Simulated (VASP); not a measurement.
# YZn (Pm-3m) in VASP: further runs

The runs below take YZn through single point, with revPBE+D4, PBE, MS2.

Program: VASP 6.6.1. These are calculated values, not measurements. Logs are shortened: lines on timing, memory, paths and dates and some standing lists are left out, and cuts for length are marked.

### 1 Starting point

Symmetry: Pm-3m, No. 221, cubic system. The conventional cell has a = 3.560 Å, b = 3.560 Å, c = 3.560 Å, α = 90.00°, β = 90.00°, γ = 90.00°. Y (site symmetry m-3m) is surrounded by 8 Zn at 3.08 Å. Zn (site symmetry m-3m) has 8 Y at 3.08 Å as nearest neighbours.

### 2 Single point, revPBE+D4 (volume scaled by 0.92)

File run.py:

```python
from ase.calculators.vasp import Vasp
from ase.dft.bandgap import bandgap
from ase.io import read

atoms = read('POSCAR')
calc = Vasp(
    directory='calc',
    xc='revpbe',
    pp='PBE',
    setups={'base': 'minimal', 'Y': '_sv_GW', 'Zn': '_GW'},
    prec='Normal',
    encut=400,
    ediff=1e-07,
    ismear=1,
    sigma=0.2,
    lreal=False,
    lasph=True,
    nelm=60,
    algo='Normal',
    isif=2,
    lwave=False,
    lcharg=False,
    ivdw=13,
    nelmdl=-12,
    kpts=[8, 8, 8],
    gamma=True,
)
atoms.calc = calc

print('energy (eV):', atoms.get_potential_energy())
print('free energy (eV):', atoms.get_potential_energy(force_consistent=True))
print('forces (eV/A):')
print(atoms.get_forces())
print('stress (eV/A^3, Voigt):', atoms.get_stress())
print('Fermi level (eV):', calc.get_fermi_level())
gap, top, bottom = bandgap(calc)
print('band gap (eV):', gap, 'from (spin, k, band)', top, 'to', bottom)
```

File POSCAR:

```
YZn
1.0
    3.4624162213      0.0000000000      0.0000000000
    0.0000000000      3.4624162213      0.0000000000
    0.0000000000      0.0000000000      3.4624162213
Y Zn
1 1
Direct
    0.0000000000      0.0000000000      0.0000000000
    0.5000000000      0.5000000000      0.5000000000
```

Potentials or basis: VASP PAW PBE potentials, release 64 (Y_sv_GW, Zn_GW).

Command:

```
$ python run.py
```

The log of the run:

```text
energy (eV): -10.563952709999999
free energy (eV): -10.56763494
forces (eV/A):
[[0. 0. 0.]
 [0. 0. 0.]]
stress (eV/A^3, Voigt): [-0.03214282 -0.03214282 -0.03214282  0.          0.         -0.        ]
Fermi level (eV): 7.38348492
band gap (eV): 0.0 from (spin, k, band) (None, None, None) to (None, None, None)
```

OUTCAR:

```text
ENCUT = 400.000000
   EDIFF = 1.00e-07
   GGA = RE
   PREC = Normal
   ISIF = 2
   ISMEAR = 1
   NELM = 60
   NELMDL = -12
   IVDW = 13
   LASPH = .TRUE.
   LREAL = .FALSE.

 ion  position               nearest neighbor table
   1  0.000  0.000  0.000-
   2  0.500  0.500  0.500-

  LATTYP: Found a simple cubic cell.
 ALAT       =     3.4624162213

  Lattice vectors:

 A1 = (   3.4624162213,   0.0000000000,   0.0000000000)
 A2 = (   0.0000000000,   3.4624162213,   0.0000000000)
 A3 = (   0.0000000000,   0.0000000000,   3.4624162213)

Analysis of symmetry for initial positions (statically):
=====================================================================
 Subroutine PRICEL returns:
 Original cell was already a primitive cell.

 Routine SETGRP: Setting up the symmetry group for a
 simple cubic supercell.

 Subroutine GETGRP returns: Found 48 space group operations
 (whereof 48 operations were pure point group operations)
 out of a pool of 48 trial point group operations.

The static configuration has the point symmetry O_h .

Analysis of symmetry for dynamics (positions and initial velocities):
=====================================================================
 Subroutine PRICEL returns:
 Original cell was already a primitive cell.

 Routine SETGRP: Setting up the symmetry group for a
 simple cubic supercell.

 Subroutine GETGRP returns: Found 48 space group operations
 (whereof 48 operations were pure point group operations)
 out of a pool of 48 trial point group operations.

The dynamic configuration has the point symmetry O_h .

 Subroutine INISYM returns: Found 48 space group operations
 (whereof 48 operations are pure point group operations),
 and found     1 'primitive' translations

----------------------------------------------------------------------------------------

                                     Primitive cell

  volume of cell :      41.5086

  direct lattice vectors                    reciprocal lattice vectors
     3.462416221  0.000000000  0.000000000     0.288815652  0.000000000  0.000000000
     0.000000000  3.462416221  0.000000000     0.000000000  0.288815652  0.000000000
     0.000000000  0.000000000  3.462416221     0.000000000  0.000000000  0.288815652

  length of vectors
     3.462416221  3.462416221  3.462416221     0.288815652  0.288815652  0.288815652

  position of ions in fractional coordinates (direct lattice)
     0.000000000  0.000000000  0.000000000
     0.500000000  0.500000000  0.500000000

  ion indices of the primitive-cell ions
   primitive index   ion index
                 1           1
                 2           2

----------------------------------------------------------------------------------------

 KPOINTS: KPOINTS created by Atomic Simulation Env

Automatic generation of k-mesh.
 Grid dimensions read from file:
 generate k-points for:    8    8    8

 Generating k-lattice:

  Cartesian coordinates                     Fractional coordinates (reciprocal lattice)
     0.036101957  0.000000000  0.000000000     0.125000000  0.000000000  0.000000000
     0.000000000  0.036101957  0.000000000     0.000000000  0.125000000  0.000000000
     0.000000000  0.000000000  0.036101957     0.000000000  0.000000000  0.125000000

  Length of vectors
[... 38 lines left out ...]
   number of dos      NEDOS =    301   number of ions     NIONS =      2
   total plane-waves  NPLWV =   5832
   dimension x,y,z NGX =    18 NGY =   18 NGZ =   18
   dimension x,y,z NGXF=    36 NGYF=   36 NGZF=   36
   ions per type =               1   1
   NGX,Y,Z   is equivalent  to a cutoff of   8.64,  8.64,  8.64 a.u.
   NGXF,Y,Z  is equivalent  to a cutoff of  17.29, 17.29, 17.29 a.u.
 SYSTEM =  unknown system
   PREC   = normal    normal or accurate (medium, high low for compatibility)
   ISTART =      0    job   : 0-new  1-cont  2-samecut
   ICHARG =      2    charge: 1-file 2-atom 10-const
   ISPIN  =      1    spin polarized calculation?
   LNONCOLLINEAR =      F non collinear calculations
   LSORBIT =      F    spin-orbit coupling
   LASPH  =      T    aspherical Exc in radial PAW
   ENCUT  =  400.0 eV  29.40 Ry    5.42 a.u.   5.65  5.65  5.65*2*pi/ulx,y,z
   NELM   =     60;   NELMIN=  2; NELMDL=-12     # of ELM steps
   EDIFF  = 0.1E-06   stopping-criterion for ELM
   LREAL  =      F    real-space projection
   EDIFFG = 0.1E-05   stopping-criterion for IOM
   NSW    =      0    number of steps for IOM
   IBRION =     -1    ionic relax: 0-MD 1-quasi-New 2-CG
   NFREE  =      0    steps in history (QN), initial steepest desc. (CG)
   ISIF   =      2    stress and relaxation
   ISYM   =      2    0-nonsym 1-usesym 2-fastsym
   POTIM  = 0.5000    time-step for ionic-motion
   TEBEG  =    0.0;   TEEND  =   0.0 temperature during run
   PSTRESS=    0.0 pullay stress
   NELECT =      23.0000    total number of electrons
   NUPDOWN=      -1.0000    fix difference up-down
   EMIN   =  10.00;   EMAX   =-10.00  energy-range for DOS
   EFERMI =   0.00;   METHOD = LEGACY
   ISMEAR =     1;   SIGMA  =   0.20  broadening in eV -4-tet -1-fermi 0-gaus
   EFERMI_NEDOS =   21; number of points for ismear=-14 and -15
   IALGO  =     38    algorithm
   IMIX   =      4    mixing-type and parameters
     AMIX     =   0.40;   BMIX     =  1.00
     AMIX_MAG =   1.60;   BMIX_MAG =  1.00
  volume/ion in A,a.u.               =      20.75       140.06
  Fermi-wavevector in a.u.,A,eV,Ry     =   1.344636  2.540994 24.599970  1.808047
  Thomas-Fermi vector in A             =   2.472614
   LORBIT       =      0    0 simple, 1 ext, 2 COOP (PROOUT), +10 PAW based schemes
   GGA     = RE    functional components
   LHFCALC =     F    Hartree Fock is set to
   AEXX    =    0.0000 exact exchange contribution
   IVDW    =    13    specifies the selected vdW correction
   LEPSILON=     F    determine dielectric tensor
   LRPA    =     F    only Hartree local field effects (RPA)
 non-spin polarized calculation
 Methfessel and Paxton  Order N= 1 SIGMA  =   0.20
  energy-cutoff  :      400.00
  volume of cell :       41.51
 maximum number of plane-waves:       770
   NGX = 11   NGY = 11   NGZ = 11

 number of electron      22.9999908 magnetization

 Free energy of the ion-electron system (eV)
  ---------------------------------------------------
  ext. energy  EPLUGINS =         0.00000000
  ---------------------------------------------------
  free energy    TOTEN  =        -9.67334608 eV

  energy without entropy =       -9.66229939  energy(sigma->0) =       -9.66966385

 E-fermi :   7.3835     XC(G=0): -10.7428

 val. band max:        7.3780952055   @ k =   0.1250   0.1250   0.1250
 cond. band min:       7.4102902865   @ k =   0.3750   0.2500   0.1250
 fundamental gap:      0.0321950811
 Fermi energy:         7.3834849229

 k-point     1 :       0.0000    0.0000    0.0000
  band No.  band energies     occupation
      1     -35.0660      2.00000
      2     -14.9789      2.00000
      3     -14.9789      2.00000
      4     -14.9789      2.00000
      5       0.0551      2.00000
      6       0.1639      2.00000
      7       0.1639      2.00000
      8       0.4183      2.00000
      9       0.4183      2.00000
     10       0.4183      2.00000
     11       7.2877      1.71658
     12       7.2877      1.71658
     13      12.0565      0.00000
     14      12.0565      0.00000
[... 401 lines left out ...]
      2     -15.3691      2.00000
      3     -15.2976      2.00000
      4     -14.9642      2.00000
      5       0.2105      2.00000
      6       0.2888      2.00000
      7       0.3209      2.00000
      8       0.3264      2.00000
      9       0.5485      2.00000
     10       3.3656      2.00000
     11       6.2037      2.00000
     12       7.0032      2.02170
     13       8.5169     -0.00000
     14      10.5734     -0.00000
     15      10.6850     -0.00000

 [... further k-points ...]

------------------------ aborting loop because EDIFF is reached ----------------------------------------

  DFT-D4 for vdW energy calculation

  Edisp (eV):   -0.89429

  FORCE on cell =-STRESS in cart. coord.  units (eV):
  Direction    XX          YY          ZZ          XY          YZ          ZX
  --------------------------------------------------------------------------------------
  -------------------------------------------------------------------------------------
  Total       1.33420     1.33420     1.33420    -0.00000    -0.00000    -0.00000
  in kB      51.49848    51.49848    51.49848    -0.00000    -0.00000    -0.00000
  external pressure =       51.50 kB  Pullay stress =        0.00 kB

 VOLUME and BASIS-vectors are now :
 -----------------------------------------------------------------------------
  energy-cutoff  :      400.00
  volume of cell :       41.51
      direct lattice vectors                 reciprocal lattice vectors
     3.462416221  0.000000000  0.000000000     0.288815652  0.000000000  0.000000000
     0.000000000  3.462416221  0.000000000     0.000000000  0.288815652  0.000000000
     0.000000000  0.000000000  3.462416221     0.000000000  0.000000000  0.288815652

 POSITION                                       TOTAL-FORCE (eV/Angst)
 -----------------------------------------------------------------------------------
      0.00000      0.00000      0.00000         0.000000      0.000000      0.000000
      1.73121      1.73121      1.73121         0.000000      0.000000      0.000000
 -----------------------------------------------------------------------------------
    total drift:                                0.000000     -0.000000      0.000000

  FREE ENERGIE OF THE ION-ELECTRON SYSTEM (eV)
  ---------------------------------------------------
  free  energy   TOTEN  =       -10.5676349360 eV

  energy  without entropy=      -10.5565882429  energy(sigma->0) =      -10.56395270
```

INCAR:

```text
ENCUT = 400.000000
SIGMA = 0.200000
EDIFF = 1.00e-07
ALGO = Normal
GGA = RE
PREC = Normal
ISIF = 2
ISMEAR = 1
NELM = 60
NELMDL = -12
IVDW = 13
LASPH = .TRUE.
LCHARG = .FALSE.
LWAVE = .FALSE.
LREAL = .FALSE.
```

It took 18 s on 1 thread of Intel Xeon Platinum 8488C (Sapphire Rapids), shared host; peak memory 0.14 GiB.

These settings aren't checked as converged (typed here: PREC = Normal; NELMDL = -12; ENCUT = 400): the numbers below hold their error.

Results:

```
Free energy                : -10.5676 eV
Pressure                   : 5.1 GPa
Band gap on the k mesh     : none (metal or under the smearing width)
Dispersion energy per atom : -0.447 eV
```

Caveat: the PAW data sets were made with another functional, which shifts forces and pressure a little; pairwise dispersion overbinds metals, which lowers pressure and volume.

### 3 Single point, PBE

File INCAR:

```
  PREC = Accurate
  ENCUT = 520
  EDIFF = 1E-6
  ISMEAR = 0
  SIGMA = 0.1
  LREAL = False
  LASPH = True
  NELM = 100
  ALGO = Normal
  ISIF = 2
  LWAVE = False
  LCHARG = True
  GGA = PE
  LELF = True
  LVHAR = True
  NBANDS = 18
```

File KPOINTS:

```
regular mesh
0
Gamma
  8 8 8
```

File POSCAR:

```
YZn
1.0
    3.5600000000      0.0000000000      0.0000000000
    0.0000000000      3.5600000000      0.0000000000
    0.0000000000      0.0000000000      3.5600000000
Y Zn
1 1
Cartesian
    0.0000000000      0.0000000000      0.0000000000
    1.7800000000      1.7800000000      1.7800000000
```

Potentials or basis: VASP PAW PBE potentials, release 54 (Y_sv, Zn).

Command:

```
$ cat potpaw_PBE.54/Y_sv/POTCAR potpaw_PBE.54/Zn/POTCAR > POTCAR
$ mpirun -np 1 vasp_std > vasp.out
```

OUTCAR:

```text
PREC = Accurate
   ENCUT = 520
   EDIFF = 1E-6
   ISMEAR = 0
   LREAL = False
   LASPH = True
   NELM = 100
   ISIF = 2
   GGA = PE

 ion  position               nearest neighbor table
   1  0.000  0.000  0.000-   2 3.08   2 3.08   2 3.08   2 3.08   2 3.08   2 3.08   2 3.08   2 3.08

   2  0.500  0.500  0.500-   1 3.08   1 3.08   1 3.08   1 3.08   1 3.08   1 3.08   1 3.08   1 3.08

  LATTYP: Found a simple cubic cell.
 ALAT       =     3.5600000000

  Lattice vectors:

 A1 = (   3.5600000000,   0.0000000000,   0.0000000000)
 A2 = (   0.0000000000,   3.5600000000,   0.0000000000)
 A3 = (   0.0000000000,   0.0000000000,   3.5600000000)

Analysis of symmetry for initial positions (statically):
=====================================================================
 Subroutine PRICEL returns:
 Original cell was already a primitive cell.

 Routine SETGRP: Setting up the symmetry group for a
 simple cubic supercell.

 Subroutine GETGRP returns: Found 48 space group operations
 (whereof 48 operations were pure point group operations)
 out of a pool of 48 trial point group operations.

The static configuration has the point symmetry O_h .

Analysis of symmetry for dynamics (positions and initial velocities):
=====================================================================
 Subroutine PRICEL returns:
 Original cell was already a primitive cell.

 Routine SETGRP: Setting up the symmetry group for a
 simple cubic supercell.

 Subroutine GETGRP returns: Found 48 space group operations
 (whereof 48 operations were pure point group operations)
 out of a pool of 48 trial point group operations.

The dynamic configuration has the point symmetry O_h .

 Subroutine INISYM returns: Found 48 space group operations
 (whereof 48 operations are pure point group operations),
 and found     1 'primitive' translations

[... 111 lines left out ...]
   IALGO  =     38    algorithm
   IMIX   =      4    mixing-type and parameters
     AMIX     =   0.40;   BMIX     =  1.00
     AMIX_MAG =   1.60;   BMIX_MAG =  1.00
  volume/ion in A,a.u.               =      22.56       152.24
  Fermi-wavevector in a.u.,A,eV,Ry     =   1.307778  2.471343 23.269826  1.710284
  Thomas-Fermi vector in A             =   2.438490
   LORBIT       =      0    0 simple, 1 ext, 2 COOP (PROOUT), +10 PAW based schemes
   GGA     = PE    functional components
   LHFCALC =     F    Hartree Fock is set to
   AEXX    =    0.0000 exact exchange contribution
   IVDW    =     0    specifies the selected vdW correction
   LEPSILON=     F    determine dielectric tensor
   LRPA    =     F    only Hartree local field effects (RPA)
 non-spin polarized calculation
 Gauss-broadening in eV      SIGMA  =   0.10
  energy-cutoff  :      520.00
  volume of cell :       45.12
 maximum number of plane-waves:      1235
 NGX is ok and might be reduce to    28
   NGX = 13   NGY = 13   NGZ = 13

 number of electron      23.0000004 magnetization

 Free energy of the ion-electron system (eV)
  ---------------------------------------------------
  ext. energy  EPLUGINS =         0.00000000
  ---------------------------------------------------
  free energy    TOTEN  =        -8.28049600 eV

  energy without entropy =       -8.26652951  energy(sigma->0) =       -8.27351275

 E-fermi :   3.2507     XC(G=0): -10.3998

 val. band max:        3.2197950439   @ k =   0.1250   0.1250   0.0000
 cond. band min:       3.2519852485   @ k =   0.1250   0.0000   0.0000
 fundamental gap:      0.0321902045
 Fermi energy:         3.2507085341

 k-point     1 :       0.0000    0.0000    0.0000
  band No.  band energies     occupation
      1     -39.4846      2.00000
      2     -19.3337      2.00000
      3     -19.3337      2.00000
      4     -19.3337      2.00000
      5      -3.8487      2.00000
      6      -3.8487      2.00000
[... 481 lines left out ...]
      5      -3.8269      2.00000
      6      -3.7416      2.00000
[... 10 lines left out ...]
     17       8.8681      0.00000
     18      10.7161      0.00000

 [... further k-points ...]

------------------------ aborting loop because EDIFF is reached ----------------------------------------

  FORCE on cell =-STRESS in cart. coord.  units (eV):
  Direction    XX          YY          ZZ          XY          YZ          ZX
  --------------------------------------------------------------------------------------
  -------------------------------------------------------------------------------------
  Total        0.2990179      0.2990179      0.2990179      0.0000000      0.0000000      0.0000000
  in kB       10.6183667     10.6183667     10.6183667      0.0000000      0.0000000      0.0000000
  external PRESSURE =      10.6183667 kB  Pullay stress =       0.0000000 kB

 VOLUME and BASIS-vectors are now :
 -----------------------------------------------------------------------------
  energy-cutoff  :      520.00
  volume of cell :       45.12
      direct lattice vectors                 reciprocal lattice vectors
     3.560000000  0.000000000  0.000000000     0.280898876  0.000000000  0.000000000
     0.000000000  3.560000000  0.000000000     0.000000000  0.280898876  0.000000000
     0.000000000  0.000000000  3.560000000     0.000000000  0.000000000  0.280898876

 POSITION                                       TOTAL-FORCE (eV/Angst)
 -----------------------------------------------------------------------------------
      0.00000      0.00000      0.00000         0.000000      0.000000      0.000000
      1.78000      1.78000      1.78000         0.000000      0.000000      0.000000
 -----------------------------------------------------------------------------------
    total drift:                                0.000000      0.000000      0.000000

  FREE ENERGIE OF THE ION-ELECTRON SYSTEM (eV)
  ---------------------------------------------------
  free  energy   TOTEN  =        -8.2804960001 eV

  energy  without entropy=       -8.2665295063  energy(sigma->0) =       -8.27351275
```

It took 13 s on 1 thread of Intel Xeon 6975P-C (Granite Rapids), shared host; peak memory 0.18 GiB.

What came out:

* Free energy: -8.2805 eV
* Pressure: 1.1 GPa
* Band gap on the k mesh: none (metal or under the smearing width)

Levels at points of the mesh, in eV from the Fermi level:
```tsv
k point	band 10	band 11	band 12	band 13	band 14	band 15
(0.00, 0.00, 0.00)	-6.90	-0.06	-0.06	4.27	4.27	4.27
(0.50, 0.00, 0.00)	-4.09	-3.40	0.40	1.42	1.42	4.40
(0.50, 0.50, 0.00)	-3.96	-0.18	-0.18	0.16	2.80	2.80
(0.50, 0.50, 0.50)	-1.90	-1.90	-1.90	-0.45	5.23	5.23
```

(Part 1 of 2 ends here.)
